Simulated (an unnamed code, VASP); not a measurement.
# Mo12HI in two plane-wave programs, part 2 of 2

Aim: how closely do two programs agree when they are given the same cell, functional and k mesh?  The structure shown is the end of the VASP relaxation below.

VASP 6.6.1 and the unnamed code.

So far: The structure; VASP: relaxation, PBEsol.

### 3. The unnamed code: single point, PBEsol

Level of this step: the unnamed code beside VASP: Kohn-Sham DFT, plane waves, PBEsol (unnamed code).

The unnamed code runs on its default PAW (the set named soft_2) files.

The same cell, functional, mesh and smearing now go to the unnamed code, which takes its cutoff from its data sets.

The input, input.yaml:

```yaml
crystal:
  lattice:
    - [5.44210364, 0.0, 0.0]
    - [-1.81403455, 5.13086451, 0.0]
    - [0.0, 0.0, 24.16905901]
  atoms:
    - { symbol: Mo, position: [0.25, 0.25, 0.2991428] }
    - { symbol: Mo, position: [0.25, 0.75, 0.2991428] }
    - { symbol: Mo, position: [0.75, 0.25, 0.2991428] }
    - { symbol: Mo, position: [0.75, 0.75, 0.2991428] }
    - { symbol: Mo, position: [0.4997551, 0.50164317, 0.3867088] }
    - { symbol: Mo, position: [0.49752325, 0.00245469, 0.38357853] }
    - { symbol: Mo, position: [0.99940233, 0.50062074, 0.38498419] }
    - { symbol: Mo, position: [0.99839063, 0.00027029, 0.38671008] }
    - { symbol: Mo, position: [0.74488449, 0.75512147, 0.47244072] }
    - { symbol: Mo, position: [0.74822405, 0.25769182, 0.47506097] }
    - { symbol: Mo, position: [0.24227325, 0.75174969, 0.47505998] }
    - { symbol: Mo, position: [0.25740556, 0.24258498, 0.47496729] }
    - { symbol: I, position: [0.06878598, 0.43118822, 0.56728657] }
    - { symbol: H, position: [0.56040225, 0.93960295, 0.51668435] }
hamiltonian:
  xc: pbesol
  pseudopotentials: { kind: paw }
kpoints:
  mp_grid: { grid: [4, 4, 1] }
scf:
  occupations: { method: gaussian, width: 0.1 }
  n_extra_bands: 7
efield:
  axis: 3
  dipole_correction: true
  ramp_width: 0.04
output:
  forces: true
  eigenvalues: true
```

On the command line:

```bash
> dft run input.yaml --threads 4 --pin off --max-ram 9216MiB --backend cpu --events-out ev --progress --plain --runs-dir out
```

Numbers of over 12 decimals in the logs are rounded to 6 here.

What it wrote:

```text
scf.n_extra_bands = 7 over 93 filled bands (N_el = 186.0): the run solves 100 bands
Engine: dft, x86_64-unknown-linux-gnu
Pseudopotentials: kind: paw
Pseudopotential: Mo, paw, valence charge 14, recommended cutoff 420 eV (normal), Mo.paw
Pseudopotential: I, paw, valence charge 17, recommended cutoff 420 eV (normal), I.paw
Pseudopotential: H, paw, valence charge 1, recommended cutoff 420 eV (normal), H.paw
Functional definition: PBEsol
  exchange = pbesol_x
  correlation = pbesol_c
Crystal: 14 atoms, lattice volume = 674.865 Å³
Basis set: ecut = 420 eV, 13169 PW (Γ), exchange–correlation on 80×80×324 points (8 copies of the dense FFT grid, shifted against one another)
Bands: 100, of which v1, the nominal top of the filled ones, is band 93 counted from 1 (92 counted from 0)
Symmetry: 1 space group operations
Space group: P1 (ITA 1), of the structure as read, at distance tolerance 8.8e-5 Å
k-points: 10 of 16 (time reversal used)
Non-local potential: Mo, projectors of the file, l = 0: 3, l = 1: 2, l = 2: 2, l = 3: 1
Non-local potential: I, projectors of the file, l = 0: 2, l = 1: 2, l = 2: 2, l = 3: 2
Non-local potential: H, projectors of the file, l = 0: 2, l = 1: 1
PAW form: soft (Blöchl's): semilocal exchange-correlation on the pseudo side does not see the compensation charge
PAW frozen core: Mo, regenerated for the run's functional, and the local potential with it (the file was generated under x = pbe(κ = 0.804, μ = 0.219515), c = pbe(β = 0.066725))
PAW frozen core: I, regenerated for the run's functional, and the local potential with it (the file was generated under x = pbe(κ = 0.804, μ = 0.219515), c = pbe(β = 0.066725))
PAW one-centre angular grid: Mo, 590 points (default); XC on 64 Gauss nodes
PAW one-centre angular grid: I, 590 points (default); XC on 64 Gauss nodes
PAW one-centre angular grid: H, 110 points (default); XC on 64 Gauss nodes
Initial density: superposition of atomic densities (neutral atoms: chi_scale 0, normalization atom), corrected by the library's trained network
Initial wavefunctions: pseudopotential atomic-orbital guess
Functional: x = pbesol(κ = 0.804, μ = 0.123457), c = pbesol(β = 0.046)
SCF iter   1: F=—  HF=-66209.707174 eV  |F-HF|=—  |Δ(HF+E_count)|=         —  Δρ=5.30e-3  dr2=3.02e-1  ethr=1.77e-3  p=0.152 e·Å  D=4.07e-2 V/Å  ΔV_dip=-0.98 eV  dr2_dipole=7.50e-2  V_vac-E_F(+/−)=3.72/4.71 eV  ⟨swp⟩=8.2  Hψ=5082  notcnv=0
efield: sawtooth ramp at fractional position 0.9132 (placed from the atoms, in the widest stretch of the axis that holds none; the zero of the levels goes with the place), width 0.0400; the density the first Hamiltonian is built on has a dipole p = 0.152 e·Å; the dipole correction subtracts the counter field D = 4.07e-2 V/Å, which shifts the + side's vacuum level by -0.98 eV against the − side's; the planar-averaged density in the ramp window peaks in size at 1.6e-5 e/Å³
preconditioner: auto → LDOS  [metal: Δε(μ)=0.046 eV  Ē_g=3.807 eV  σ=0.100 eV  W_gap=0.25  n_scr=116 (ndim 8)  ℏωp=12.8 eV  f_vac=0.612  D(μ)=11.38/eV (n_scr^D=62)  β→1.0]
SCF iter   2: F=—  HF=-66209.690435 eV  |F-HF|=—  |Δ(HF+E_count)|=   1.67e-2  Δρ=2.33e-3  dr2=5.24e-2  ethr=1.62e-4  p=0.106 e·Å  D=2.84e-2 V/Å  ΔV_dip=-0.69 eV  dr2_dipole=1.94e-6  V_vac-E_F(+/−)=3.96/4.64 eV  ⟨swp⟩=2.7  Hψ=2263  notcnv=0  defer=7
SCF iter   3: F=—  HF=-66209.682442 eV  |F-HF|=—  |Δ(HF+E_count)|=   7.99e-3  Δρ=8.77e-4  dr2=1.17e-2  ethr=2.82e-5  p=0.111 e·Å  D=2.98e-2 V/Å  ΔV_dip=-0.72 eV  dr2_dipole=8.08e-5  V_vac-E_F(+/−)=3.92/4.64 eV  ⟨swp⟩=2.3  Hψ=1753  notcnv=0  defer=7
SCF iter   4: F=—  HF=-66209.680085 eV  |F-HF|=—  |Δ(HF+E_count)|=   2.36e-3  Δρ=1.78e-4  dr2=3.55e-4  ethr=6.29e-6  p=0.108 e·Å  D=2.91e-2 V/Å  ΔV_dip=-0.70 eV  dr2_dipole=2.58e-5  V_vac-E_F(+/−)=3.93/4.63 eV  ⟨swp⟩=3.3  Hψ=1991  notcnv=0  defer=7
SCF iter   5: F=—  HF=-66209.680092 eV  |F-HF|=—  |Δ(HF+E_count)|=   7.09e-6  Δρ=5.54e-5  dr2=3.18e-5  ethr=1.91e-7  p=0.108 e·Å  D=2.89e-2 V/Å  ΔV_dip=-0.70 eV  dr2_dipole=3.09e-6  V_vac-E_F(+/−)=3.93/4.63 eV  ⟨swp⟩=2.4  Hψ=1945  notcnv=0  defer=7
SCF iter   6: F=—  HF=-66209.680790 eV  |F-HF|=—  |Δ(HF+E_count)|=   6.98e-4  Δρ=2.34e-5  dr2=7.36e-6  ethr=1.71e-8  p=0.107 e·Å  D=2.88e-2 V/Å  ΔV_dip=-0.70 eV  dr2_dipole=3.76e-7  V_vac-E_F(+/−)=3.93/4.63 eV  ⟨swp⟩=2.6  Hψ=1956  notcnv=0
SCF iter   7: F=—  HF=-66209.680791 eV  |F-HF|=—  |Δ(HF+E_count)|=   1.46e-6  Δρ=7.61e-6  dr2=6.10e-7  ethr=3.96e-9  p=0.107 e·Å  D=2.88e-2 V/Å  ΔV_dip=-0.70 eV  dr2_dipole=4.25e-9  V_vac-E_F(+/−)=3.93/4.63 eV  ⟨swp⟩=2.3  Hψ=1840  notcnv=0
SCF iter   8: F=-66209.680792 eV  HF=-66209.680792 eV  |F-HF|=2.67e-7  |Δ(HF+E_count)|=   4.07e-7  Δρ=3.00e-6  dr2=9.06e-8  ethr=5.38e-11  p=0.107 e·Å  D=2.88e-2 V/Å  ΔV_dip=-0.70 eV  dr2_dipole=7.57e-10  V_vac-E_F(+/−)=3.93/4.63 eV  ⟨swp⟩=12.4  Hψ=5002  notcnv=0
SCF 1 converged in 8 iterations: F = -66209.680792 eV  dr2 = 9.06e-8
  greatest PAW one-centre occupation: 0.999 electrons in one spin orbital (limit 2), on the I atom at site 12 (counted from 0), in its partial waves of l = 2
SCF converged after 8 iterations
Free energy (F): -66209.680792 eV
Harris-Foulkes:  -66209.680792 eV  (|F-HF|=2.67e-7)
Internal energy: -66209.621505 eV  (E = F + TS)
E sigma→0 (E₀):  -66209.651149 eV
Entropy (-TS):   -0.059287 eV (-4.235 meV/atom)
Fermi energy:    3.498694 eV
Dipole field:    D = 0.028737 V/Å  (p = 0.107177 e·Å, saw-weighted, corrected)
Work function:   Φ+ = 3.9315 eV   Φ− = 4.6260 eV
Levels:          The Fermi level and band energies are counted from a zero that moves with the ramp; work functions are not
--- Per-component energies (eV) ---
  E_band       = -4047.280578
  E_kinetic    = 5495.325302
  E_local      = -232371.913469  (includes V_loc(G=0)·N_el)
  E_nonlocal   = 1657.748129
  E_hartree    = 113102.088627
  E_xc         = -2318.038826
  E_vxc        = -2872.559174  (∫ρ·V_xc dr)
  E_paw        = -42466.047391  (= ΣΔE_a)
  E_vpaw       = -2163.873426  (= ΣTr[D̂ρ^β])
  E_aug_tail   = -0.000645  (compensation charges beyond the density's cutoff)
  E_efield     = 0.001540  (sawtooth field / dipole correction)
  E_vefield    = 3.831612  (∫n·V_field dr)
  E_ewald      = 90688.291493
  E_core_change = 2.923734  (= ΣΔE_core)
  E_smearing   = -0.059287  (= −TS)
  E_closure    = -0.000000  (closes the sum)
  Σ components = -66209.680792   (vs F -66209.680792, Δ=0.00e0)
--- Forces (eV/Å), atoms counted from 1 ---
  atom   1  Mo    -0.03829894     0.02754495    -0.25244464
  atom   2  Mo     0.02788537     0.01362401    -0.06037144
  atom   3  Mo    -0.00372069    -0.03113525    -0.05964101
  atom   4  Mo     0.00520037    -0.00330362    -0.33463384
  atom   5  Mo     0.00048714    -0.02713615     0.00017353
  atom   6  Mo     0.00110062     0.00092678     0.10156488
  atom   7  Mo    -0.00968455     0.00519099     0.05664987
  atom   8  Mo     0.02386350     0.00844190    -0.00040424
  atom   9  Mo    -0.01855975     0.01296243     0.16721908
  atom  10  Mo     0.04916738    -0.01037649     0.09532283
  atom  11  Mo     0.02706406    -0.04268458     0.09590079
  atom  12  Mo    -0.09916354     0.07081103     0.13174474
  atom  13  I      0.00453813    -0.00318686     0.06718882
  atom  14  H      0.03012518    -0.02168132    -0.00827702
  max |Σ_I F_I| component: 7.65e-6 eV/Å
--- Band table (eV; the first three rows and the last of 10) ---
  k-point 0: bands = [... 89 lower, 3.6179, 4.1018, 4.2982, 4.4869, 4.8019, 4.8174, 4.8274, 4.8411, ... 3 higher]
  k-point 1: bands = [... 89 lower, 3.2499, 3.3725, 3.5886, 3.7503, 3.9206, 4.1492, 4.4701, 4.5305, ... 3 higher]
  k-point 2: bands = [... 89 lower, 2.7021, 2.7641, 2.8164, 3.2248, 3.4889, 3.7879, 3.8592, 3.9836, ... 3 higher]
  k-point 9: bands = [... 89 lower, 2.6723, 2.6785, 2.7206, 2.7569, 2.9382, 2.9976, 3.2819, 3.6062, ... 3 higher]
```

Run time: 10 s. Hardware: 4 threads of Intel Xeon Platinum 8488C (Sapphire Rapids), shared host; peak memory 1.8 GiB; 39 s of CPU time.

Reading the cycles: dr2 is the Hartree energy of the density residual (eV), the measure of convergence; HF is the Harris–Foulkes estimate of the energy, which meets the free energy F at convergence.

### 4. Differences

Known differences besides the PAW data sets themselves: the data sets hold 186 valence electrons in the unnamed code (default PAW (the set named soft_2) files) and 80 in VASP; the cutoff is 420 eV in the unnamed code and 300 eV in VASP (PREC = Normal, projectors in real space); the unnamed code makes its cores anew for this functional, VASP keeps those of its PBE data sets; VASP leaves aspherical gradient terms in its spheres out (LASPH is not set), the unnamed code keeps them. Total energies have different zeros and are not compared.

Forces on 10 of the 14 atoms, picked by the larger force of the two programs (eV/Å; atoms numbered as in POSCAR):

| atom | unnamed code x, y, z | VASP x, y, z |
| --- | --- | --- |
| Mo1 | -0.038, 0.028, -0.252 | -0.038, 0.027, -0.111 |
| Mo2 | 0.028, 0.014, -0.060 | 0.036, 0.027, 0.130 |
| Mo3 | -0.004, -0.031, -0.060 | -0.014, -0.043, 0.131 |
| Mo4 | 0.005, -0.003, -0.335 | 0.005, -0.003, -0.179 |
| Mo6 | 0.001, 0.001, 0.102 | -0.007, 0.007, 0.000 |
| Mo9 | -0.019, 0.013, 0.167 | 0.000, 0.000, -0.005 |
| Mo10 | 0.049, -0.010, 0.095 | -0.004, 0.015, 0.000 |
| Mo11 | 0.027, -0.043, 0.096 | -0.015, -0.002, 0.000 |
| Mo12 | -0.099, 0.071, 0.132 | -0.012, 0.009, 0.022 |
| I13 | 0.005, -0.003, 0.067 | 0.018, -0.012, -0.009 |

The forces differ by 72 meV/Å r.m.s., which is 156.4 % of the r.m.s. force of 0.05 eV/Å (both taken over all components, held atoms included).

### 5. Looking for the cause

The difference is large enough to ask for its cause, so further runs change the set-up of one program at a time, as the table lists.

| run | r.m.s. force difference (meV/Å) |
| --- | --- |
| as above | 72 |
| cores kept as stored, as VASP does, whose cores stay as stored | 72 |
| unnamed code's larger PAW set (cutoff 1000 eV) | 72 |
| norm-conserving potentials (cutoff 1088 eV) | 82 |

Wall times of the further runs, in the table's order: the unnamed code 11 s, the unnamed code 52 s and the unnamed code 42 s, on 4 threads of Intel Xeon Platinum 8488C (Sapphire Rapids), shared host.

### 6. What came out

- r.m.s. force difference (single point, PBEsol): 72 meV/Å

What this shows: The r.m.s. force difference is 72 meV/Å (single point, PBEsol), beyond the 12 meV/Å picked in this series as the mark of a large difference. For single point, PBEsol: no further run halves the r.m.s. force difference; only the unnamed code's side was varied, and the unnamed code's runs with other potentials lie closer to each other than to VASP, which for this quantity points to VASP's side; this was not tested here. How closely two codes agree says nothing of how well the functional describes the real material.

[Lines on the potential files, build, host, timing and source positions are cut from VASP's logs without a mark.]

[Logs are printed without paths, hosts, clocks, repeated set-up lines and the standing remarks that a program may print on its own settings, such as how far it seeks lower states.]

[Hosts, paths, dates, database ids (printed as entryN), source tags and the programs' standing remarks are cut or masked in the printed files.]
